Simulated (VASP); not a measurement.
# LuP (Fm-3m) in VASP: notebook

LuP is run at these levels: r2SCAN; tasks: single point, relaxation of cell and atoms.

Program: VASP 6.6.1. These are calculated values, not measurements. Logs are shortened: lines on timing, memory, paths and dates and some standing lists are left out, and cuts for length are marked.

**1. The cell of the first run**

The structure is cubic, space group Fm-3m (No. 225). Conventional cell: a = 5.519 Å, b = 5.519 Å, c = 5.519 Å, α = 90.00°, β = 90.00°, γ = 90.00°. Within 3.6 Å of Lu (site symmetry m-3m) lie 6 P at 2.76 Å. Within 3.6 Å of P (site symmetry m-3m) lie 6 Lu at 2.76 Å.

**2. Single point, r2SCAN**

Input file POSCAR:

```
LuP
1.0
    0.0000000000      2.7596004687      2.7596004687
    2.7596004687      0.0000000000      2.7596004687
    2.7596004687      2.7596004687      0.0000000000
Lu P
1 1
Direct
    0.0000000000      0.0000000000      0.0000000000
    0.5000000000      0.5000000000      0.5000000000
```

Input file INCAR.step1:

```
PREC = Accurate
ENCUT = 520
ISMEAR = -1
SIGMA = 0.1
LREAL = False
LASPH = True
NELM = 100
NBANDS = 22
GGA = PE
ALGO = Normal
EDIFF = 1E-4
LWAVE = True
LCHARG = False
```

Input file INCAR.step2:

```
PREC = Accurate
ENCUT = 520
EDIFF = 1E-6
ISMEAR = -1
SIGMA = 0.1
LREAL = False
LASPH = True
NELM = 100
ALGO = Normal
ISIF = 2
LWAVE = False
LCHARG = True
METAGGA = R2SCAN
LMIXTAU = True
LELF = True
LVHAR = True
NBANDS = 22
ISTART = 1
```

Input file KPOINTS:

```
Automatic mesh
0
Gamma
  12 12 12
```

Potentials or basis: VASP PAW PBE potentials, release 64 (Lu, P).

On the command line:

```console
> cat potpaw_PBE.64/Lu/POTCAR potpaw_PBE.64/P/POTCAR > POTCAR
> cp INCAR.step1 INCAR
> mpirun -np 1 vasp_std > vasp.out
> cp INCAR.step2 INCAR
> mpirun -np 1 vasp_std > vasp.out
```

OUTCAR:

```text
PREC = Accurate
   ENCUT = 520
   EDIFF = 1E-6
   ISMEAR = -1
   LREAL = False
   LASPH = True
   NELM = 100
   ISIF = 2
   METAGGA = R2SCAN
   ISTART = 1

 ion  position               nearest neighbor table
   1  0.000  0.000  0.000-   2 2.76   2 2.76   2 2.76   2 2.76   2 2.76   2 2.76
   2  0.500  0.500  0.500-   1 2.76   1 2.76   1 2.76   1 2.76   1 2.76   1 2.76

  LATTYP: Found a face centered cubic cell.
 ALAT       =     5.5192009374

  Lattice vectors:

 A1 = (   0.0000000000,   2.7596004687,   2.7596004687)
 A2 = (   2.7596004687,   0.0000000000,   2.7596004687)
 A3 = (   2.7596004687,   2.7596004687,   0.0000000000)

Analysis of symmetry for initial positions (statically):
=====================================================================
 Subroutine PRICEL returns:
 Original cell was already a primitive cell.

 Routine SETGRP: Setting up the symmetry group for a
 face centered cubic supercell.

 Subroutine GETGRP returns: Found 48 space group operations
 (whereof 48 operations were pure point group operations)
 out of a pool of 48 trial point group operations.

The static configuration has the point symmetry O_h .

Analysis of symmetry for dynamics (positions and initial velocities):
=====================================================================
 Subroutine PRICEL returns:
 Original cell was already a primitive cell.

 Routine SETGRP: Setting up the symmetry group for a
 face centered cubic supercell.

 Subroutine GETGRP returns: Found 48 space group operations
 (whereof 48 operations were pure point group operations)
 out of a pool of 48 trial point group operations.

The dynamic configuration has the point symmetry O_h .

 Subroutine INISYM returns: Found 48 space group operations
 (whereof 48 operations are pure point group operations),
 and found     1 'primitive' translations

----------------------------------------------------------------------------------------

                                     Primitive cell

  volume of cell :      42.0309

  direct lattice vectors                    reciprocal lattice vectors
     0.000000000  2.759600469  2.759600469    -0.181185648  0.181185648  0.181185648
     2.759600469  0.000000000  2.759600469     0.181185648 -0.181185648  0.181185648
     2.759600469  2.759600469  0.000000000     0.181185648  0.181185648 -0.181185648

  length of vectors
     3.902664410  3.902664410  3.902664410     0.313822748  0.313822748  0.313822748

  position of ions in fractional coordinates (direct lattice)
     0.000000000  0.000000000  0.000000000
     0.500000000  0.500000000  0.500000000

  ion indices of the primitive-cell ions
   primitive index   ion index
                 1           1
                 2           2

----------------------------------------------------------------------------------------

 KPOINTS: Automatic mesh

Automatic generation of k-mesh.
 Grid dimensions read from file:
 generate k-points for:   12   12   12

 Generating k-lattice:

  Cartesian coordinates                     Fractional coordinates (reciprocal lattice)
    -0.015098804  0.015098804  0.015098804     0.083333333  0.000000000  0.000000000
     0.015098804 -0.015098804  0.015098804     0.000000000  0.083333333  0.000000000
     0.015098804  0.015098804 -0.015098804     0.000000000  0.000000000  0.083333333

  Length of vectors
     0.026151896  0.026151896  0.026151896

  Shift w.r.t. Gamma in fractional coordinates (k-lattice)
     0.000000000  0.000000000  0.000000000

 Subroutine IBZKPT returns following result:
 ===========================================

 Found     72 irreducible k-points:

 Following reciprocal coordinates:
            Coordinates               Weight
  0.000000  0.000000  0.000000      1.000000
  0.083333  0.000000  0.000000      8.000000
  0.166667  0.000000  0.000000      8.000000
  0.250000  0.000000  0.000000      8.000000
  0.333333  0.000000  0.000000      8.000000
  0.416667  0.000000  0.000000      8.000000
[... 16 lines left out ...]
  0.500000  0.166667  0.000000     24.000000
 -0.416667  0.166667  0.000000     24.000000
 [... further k-points ...]
   k-points           NKPTS =     72   k-points in BZ     NKDIM =     72   number of bands    NBANDS=     22
   number of dos      NEDOS =    301   number of ions     NIONS =      2
   total plane-waves  NPLWV =  27000
   dimension x,y,z NGX =    30 NGY =   30 NGZ =   30
   dimension x,y,z NGXF=    60 NGYF=   60 NGZF=   60
   ions per type =               1   1
   NGX,Y,Z   is equivalent  to a cutoff of  12.78, 12.78, 12.78 a.u.
   NGXF,Y,Z  is equivalent  to a cutoff of  25.56, 25.56, 25.56 a.u.
 SYSTEM =  unknown system
   PREC   = accura    normal or accurate (medium, high low for compatibility)
   ISTART =      1    job   : 0-new  1-cont  2-samecut
   ICHARG =      0    charge: 1-file 2-atom 10-const
   ISPIN  =      1    spin polarized calculation?
   LNONCOLLINEAR =      F non collinear calculations
   LSORBIT =      F    spin-orbit coupling
   LASPH  =      T    aspherical Exc in radial PAW
   ENCUT  =  520.0 eV  38.22 Ry    6.18 a.u.   7.26  7.26  7.26*2*pi/ulx,y,z
   NELM   =    100;   NELMIN=  2; NELMDL=  0     # of ELM steps
   EDIFF  = 0.1E-05   stopping-criterion for ELM
   LREAL  =      F    real-space projection
   EDIFFG = 0.1E-04   stopping-criterion for IOM
   NSW    =      0    number of steps for IOM
   IBRION =     -1    ionic relax: 0-MD 1-quasi-New 2-CG
   NFREE  =      0    steps in history (QN), initial steepest desc. (CG)
   ISIF   =      2    stress and relaxation
   ISYM   =      2    0-nonsym 1-usesym 2-fastsym
   POTIM  = 0.5000    time-step for ionic-motion
   TEBEG  =    0.0;   TEEND  =   0.0 temperature during run
   PSTRESS=    0.0 pullay stress
   NELECT =      30.0000    total number of electrons
   NUPDOWN=      -1.0000    fix difference up-down
   EMIN   =  10.00;   EMAX   =-10.00  energy-range for DOS
   EFERMI =   0.00;   METHOD = LEGACY
   ISMEAR =    -1;   SIGMA  =   0.10  broadening in eV -4-tet -1-fermi 0-gaus
   EFERMI_NEDOS =   21; number of points for ismear=-14 and -15
   IALGO  =     38    algorithm
   IMIX   =      4    mixing-type and parameters
     AMIX     =   0.40;   BMIX     =  1.00
     AMIX_MAG =   1.60;   BMIX_MAG =  1.00
  volume/ion in A,a.u.               =      21.02       141.82
  Fermi-wavevector in a.u.,A,eV,Ry     =   1.463050  2.764763 29.123462  2.140514
  Thomas-Fermi vector in A             =   2.579190
   LORBIT       =      0    0 simple, 1 ext, 2 COOP (PROOUT), +10 PAW based schemes
   METAGGA = R2SCAN    functional components
   LHFCALC =     F    Hartree Fock is set to
   AEXX    =    0.0000 exact exchange contribution
   IVDW    =     0    specifies the selected vdW correction
   LEPSILON=     F    determine dielectric tensor
   LRPA    =     F    only Hartree local field effects (RPA)
 non-spin polarized calculation
  energy-cutoff  :      520.00
  volume of cell :       42.03
 maximum number of plane-waves:      1158
 NGX is ok and might be reduce to    30
   NGX = 15   NGY = 15   NGZ = 15

 number of electron      29.9999996 magnetization

 Free energy of the ion-electron system (eV)
  ---------------------------------------------------
  ext. energy  EPLUGINS =         0.00000000
  ---------------------------------------------------
  free energy    TOTEN  =       -50.63002117 eV

  energy without entropy =      -50.62415126  energy(sigma->0) =      -50.62708621

 E-fermi :   4.1795     XC(G=0): -11.6737

 val. band max:        4.1717569345   @ k =   0.3333   0.3333   0.0000
 cond. band min:       4.2265749215   @ k =   0.0833   0.0833   0.0000
 fundamental gap:      0.0548179870
 Fermi energy:         4.1795134511

 k-point     1 :       0.0000    0.0000    0.0000
  band No.  band energies     occupation
      1     -53.3078      2.00000
      2     -23.2716      2.00000
      3     -23.2715      2.00000
      4     -23.2715      2.00000
      5      -7.5054      2.00000
      6      -0.6296      2.00000
[... 14 lines left out ...]
     21       9.2520      0.00000
     22      13.5937      0.00000

 k-point     2 :       0.0833    0.0000    0.0000
  band No.  band energies     occupation
      1     -53.3074      2.00000
      2     -23.2844      2.00000
      3     -23.2729      2.00000
      4     -23.2728      2.00000
      5      -7.4044      2.00000
      6      -0.6329      2.00000
[... 14 lines left out ...]
     21       9.7142      0.00000
     22      13.9194      0.00000

 k-point     3 :       0.1667    0.0000    0.0000
  band No.  band energies     occupation
      1     -53.3064      2.00000
      2     -23.3194      2.00000
      3     -23.2765      2.00000
      4     -23.2764      2.00000
      5      -7.1131      2.00000
      6      -0.6431      2.00000
[... 14 lines left out ...]
     21      10.7965      0.00000
     22      14.6656      0.00000

 k-point     4 :       0.2500    0.0000    0.0000
  band No.  band energies     occupation
      1     -53.3049      2.00000
      2     -23.3665      2.00000
      3     -23.2813      2.00000
      4     -23.2813      2.00000
      5      -6.6683      2.00000
      6      -0.6618      2.00000
[... 14 lines left out ...]
     21      11.7744      0.00000
     22      14.5826      0.00000

 k-point     5 :       0.3333    0.0000    0.0000
  band No.  band energies     occupation
      1     -53.3034      2.00000
      2     -23.4130      2.00000
      3     -23.2862      2.00000
      4     -23.2861      2.00000
      5      -6.1411      2.00000
      6      -0.7033      2.00000
[... 14 lines left out ...]
     21      11.3909      0.00000
     22      14.5722      0.00000

 k-point     6 :       0.4167    0.0000    0.0000
  band No.  band energies     occupation
      1     -53.3023      2.00000
      2     -23.4466      2.00000
      3     -23.2897      2.00000
      4     -23.2896      2.00000
      5      -5.6652      2.00000
      6      -0.8722      2.00000
[... 14 lines left out ...]
     21      11.9620      0.00000
     22      13.7750      0.00000

 k-point     7 :       0.5000    0.0000    0.0000
  band No.  band energies     occupation
      1     -53.3019      2.00000
      2     -23.4588      2.00000
      3     -23.2910      2.00000
      4     -23.2910      2.00000
      5      -5.4589      2.00000
      6      -1.0750      2.00000
[... 324 lines left out ...]
      6      -0.6308      2.00000
[... 14 lines left out ...]
     21      13.0041      0.00000
     22      14.9552      0.00000

 k-point    21 :       0.3333    0.1667    0.0000
  band No.  band energies     occupation
      1     -53.3034      2.00000
      2     -23.3829      2.00000
      3     -23.3001      2.00000
      4     -23.2990      2.00000
      5      -6.3430      2.00000
      6      -0.6427      2.00000
[... 14 lines left out ...]
     21      12.3815      0.00000
     22      14.6683      0.00000

 k-point    22 :       0.4167    0.1667    0.0000
  band No.  band energies     occupation
      1     -53.3022      2.00000
      2     -23.4165      2.00000
      3     -23.3078      2.00000
      4     -23.3028      2.00000
      5      -5.9269      2.00000
      6      -0.6600      2.00000
[... 14 lines left out ...]
     21      11.7626      0.00000
     22      13.9786      0.00000

 k-point    23 :       0.5000    0.1667    0.0000
  band No.  band energies     occupation
      1     -53.3015      2.00000
      2     -23.4367      2.00000
      3     -23.3166      2.00000
      4     -23.3020      2.00000
      5      -5.6100      2.00000
      6      -0.6931      2.00000
[... 14 lines left out ...]
     21      11.9755      0.00000
     22      13.8325      0.00000

 k-point    24 :      -0.4167    0.1667    0.0000
  band No.  band energies     occupation
      1     -53.3014      2.00000
      2     -23.4389      2.00000
      3     -23.3227      2.00000
      4     -23.2976      2.00000
      5      -5.5362      2.00000
      6      -0.7190      2.00000
[... 14 lines left out ...]
     21      11.9306      0.00000
     22      14.1612      0.00000

 [... further k-points ...]

------------------------ aborting loop because EDIFF is reached ----------------------------------------

  FORCE on cell =-STRESS in cart. coord.  units (eV):
  Direction    XX          YY          ZZ          XY          YZ          ZX
  --------------------------------------------------------------------------------------
  -------------------------------------------------------------------------------------
  Total        0.1204559      0.1204559      0.1204559     -0.0000000     -0.0000000     -0.0000000
  in kB        4.5916651      4.5916651      4.5916651     -0.0000000     -0.0000000     -0.0000000
  external PRESSURE =       4.5916651 kB  Pullay stress =       0.0000000 kB

 VOLUME and BASIS-vectors are now :
 -----------------------------------------------------------------------------
  energy-cutoff  :      520.00
  volume of cell :       42.03
      direct lattice vectors                 reciprocal lattice vectors
     0.000000000  2.759600469  2.759600469    -0.181185648  0.181185648  0.181185648
     2.759600469  0.000000000  2.759600469     0.181185648 -0.181185648  0.181185648
     2.759600469  2.759600469  0.000000000     0.181185648  0.181185648 -0.181185648

 POSITION                                       TOTAL-FORCE (eV/Angst)
 -----------------------------------------------------------------------------------
      0.00000      0.00000      0.00000        -0.000000     -0.000000      0.000000
      2.75960      2.75960      2.75960         0.000000      0.000000      0.000000
 -----------------------------------------------------------------------------------
    total drift:                               -0.000000      0.000000      0.000000

  FREE ENERGIE OF THE ION-ELECTRON SYSTEM (eV)
  ---------------------------------------------------
  free  energy   TOTEN  =       -50.6300211711 eV

  energy  without entropy=      -50.6241512583  energy(sigma->0) =      -50.62708621
```

Wall time 5.4 min (1 thread of Intel Xeon 6975P-C (Granite Rapids), shared host); peak memory 0.22 GiB.

What came out:

```yaml
Free_energy: -50.6300 eV
Pressure: 0.5 GPa
Band_gap_on_the_k_mesh: zero (bands 15 and 16 overlap by 0.86 eV)
```

Levels at points of the mesh, in eV from the Fermi level:
```tsv
k point	band 13	band 14	band 15	band 16	band 17	band 18
(0.00, 0.00, 0.00)	0.43	0.43	0.43	1.78	1.78	1.78
(0.50, 0.00, 0.00)	-4.68	-2.35	-2.35	4.38	5.06	5.06
(0.50, 0.50, 0.00)	-3.40	-0.98	-0.98	-0.43	3.76	3.87
```

Caveat: the PAW data sets were made with another functional, which shifts forces and pressure a little; spin-orbit coupling is left out, which moves the levels of the heavy elements.

**3. Relaxation of cell and atoms, r2SCAN**

This run uses another cell than the first one, of 21.07 Å³/atom.

Input file POSCAR:

```
LuP
1.0
    0.0000000000      2.7618574834      2.7618574834
    2.7618574834      0.0000000000      2.7618574834
    2.7618574834      2.7618574834      0.0000000000
Lu P
1 1
Direct
    0.0000000000      0.0000000000      0.0000000000
    0.5000000000      0.5000000000      0.5000000000
```

Input file INCAR.step1:

```
SYSTEM = LuP
PREC     = Accurate       ! precision mode
ENCUT    = 600            ! plane-wave cutoff, eV
ISMEAR   = -1             ! smearing method
SIGMA    = 0.1            ! smearing width, eV
LREAL    = .FALSE.        ! projectors in reciprocal space
LASPH    = .TRUE.         ! aspherical terms in the spheres
NELM     = 60             ! most SCF steps
GGA      = PE             ! functional
ALGO     = Normal         ! electronic algorithm
EDIFF    = 1E-4           ! SCF threshold, eV
LWAVE    = .TRUE.         ! write WAVECAR
LCHARG   = .FALSE.        ! write CHGCAR
```

Input file INCAR.step2:

```
SYSTEM = LuP
PREC     = Accurate       ! precision mode
ENCUT    = 600            ! plane-wave cutoff, eV
EDIFF    = 1E-7           ! SCF threshold, eV
ISMEAR   = -1             ! smearing method
SIGMA    = 0.1            ! smearing width, eV
LREAL    = .FALSE.        ! projectors in reciprocal space
LASPH    = .TRUE.         ! aspherical terms in the spheres
NELM     = 60             ! most SCF steps
ALGO     = Normal         ! electronic algorithm
ISIF     = 3              ! what is computed and relaxed
LWAVE    = .FALSE.        ! write WAVECAR
LCHARG   = .FALSE.        ! write CHGCAR
METAGGA  = R2SCAN         ! meta-GGA
LMIXTAU  = .TRUE.       
IBRION   = 2              ! ionic algorithm
NSW      = 100            ! ionic steps
EDIFFG   = -0.002         ! ionic threshold
ISTART   = 1
```

Input file KPOINTS:

```
Automatic mesh
0
G
  12 12 12
  0 0 0
```

Potentials or basis: VASP PAW PBE potentials, release 64 (Lu, P).

On the command line:

```console
> cat potpaw_PBE.64/Lu/POTCAR potpaw_PBE.64/P/POTCAR > POTCAR
> cp INCAR.step1 INCAR
> mpirun -np 1 vasp_std > vasp.out
> cp INCAR.step2 INCAR
> mpirun -np 1 vasp_std > vasp.out
```

Run time: 16 min. Hardware: 1 thread of Intel Xeon 6975P-C (Granite Rapids), shared host; peak memory 0.24 GiB.

It converged, with:

* Free energy: -50.6313 eV
* Relaxed volume: 21.15 Å³/atom
* Relaxed cell: a = 3.911 Å, b = 3.911 Å, c = 3.911 Å, α = 60.00°, β = 60.00°, γ = 60.00°
* Space group after relaxing (to 0.1 Å): Fm-3m (No. 225)
* Energy gained by relaxing: 0.2 meV/atom
* Ionic steps: 4
* Pressure after relaxing: 0.0 GPa
* Band gap on the k mesh: zero (bands 15 and 16 overlap by 0.83 eV)

The path:
```tsv
step	energy change (eV)	largest force (eV/Å)	pressure (GPa)	volume (Å³)
1	0.0000	0.0000	0.35	42.13
2	-0.0004	0.0000	-0.27	42.42
3	-0.0004	0.0000	-0.14	42.36
4	-0.0003	0.0000	0.00	42.30
```

Final structure:
```cif
data_structure
_symmetry_space_group_name_H-M 'P 1'
_symmetry_Int_Tables_number 1
_cell_length_a 3.9108
_cell_length_b 3.9108
_cell_length_c 3.9108
_cell_angle_alpha 60.000
_cell_angle_beta 60.000
_cell_angle_gamma 60.000
_cell_volume 42.30
loop_
_atom_site_label
_atom_site_type_symbol
_atom_site_fract_x
_atom_site_fract_y
_atom_site_fract_z
_atom_site_occupancy
Lu1 Lu 0.00000 0.00000 0.00000 1
P1 P 0.50000 0.50000 0.50000 1
```

Levels at points of the mesh, in eV from the Fermi level:
```tsv
k point	band 11	band 12	band 13	band 14	band 15	band 16	band 17	band 18	band 19
(0.00, 0.00, 0.00)	-4.72	-4.72	0.42	0.42	0.42	1.78	1.78	1.78	2.55
(0.50, 0.00, 0.00)	-4.74	-4.72	-4.70	-2.34	-2.34	4.36	5.03	5.03	5.16
(0.50, 0.50, 0.00)	-4.74	-4.73	-3.40	-0.99	-0.99	-0.41	3.72	3.85	6.02
```

Caveat: the PAW data sets were made with another functional, which shifts forces and pressure a little; spin-orbit coupling is left out, which moves the levels of the heavy elements.

The gap in the log of VASP goes by the Fermi energy; the results here count the filled bands.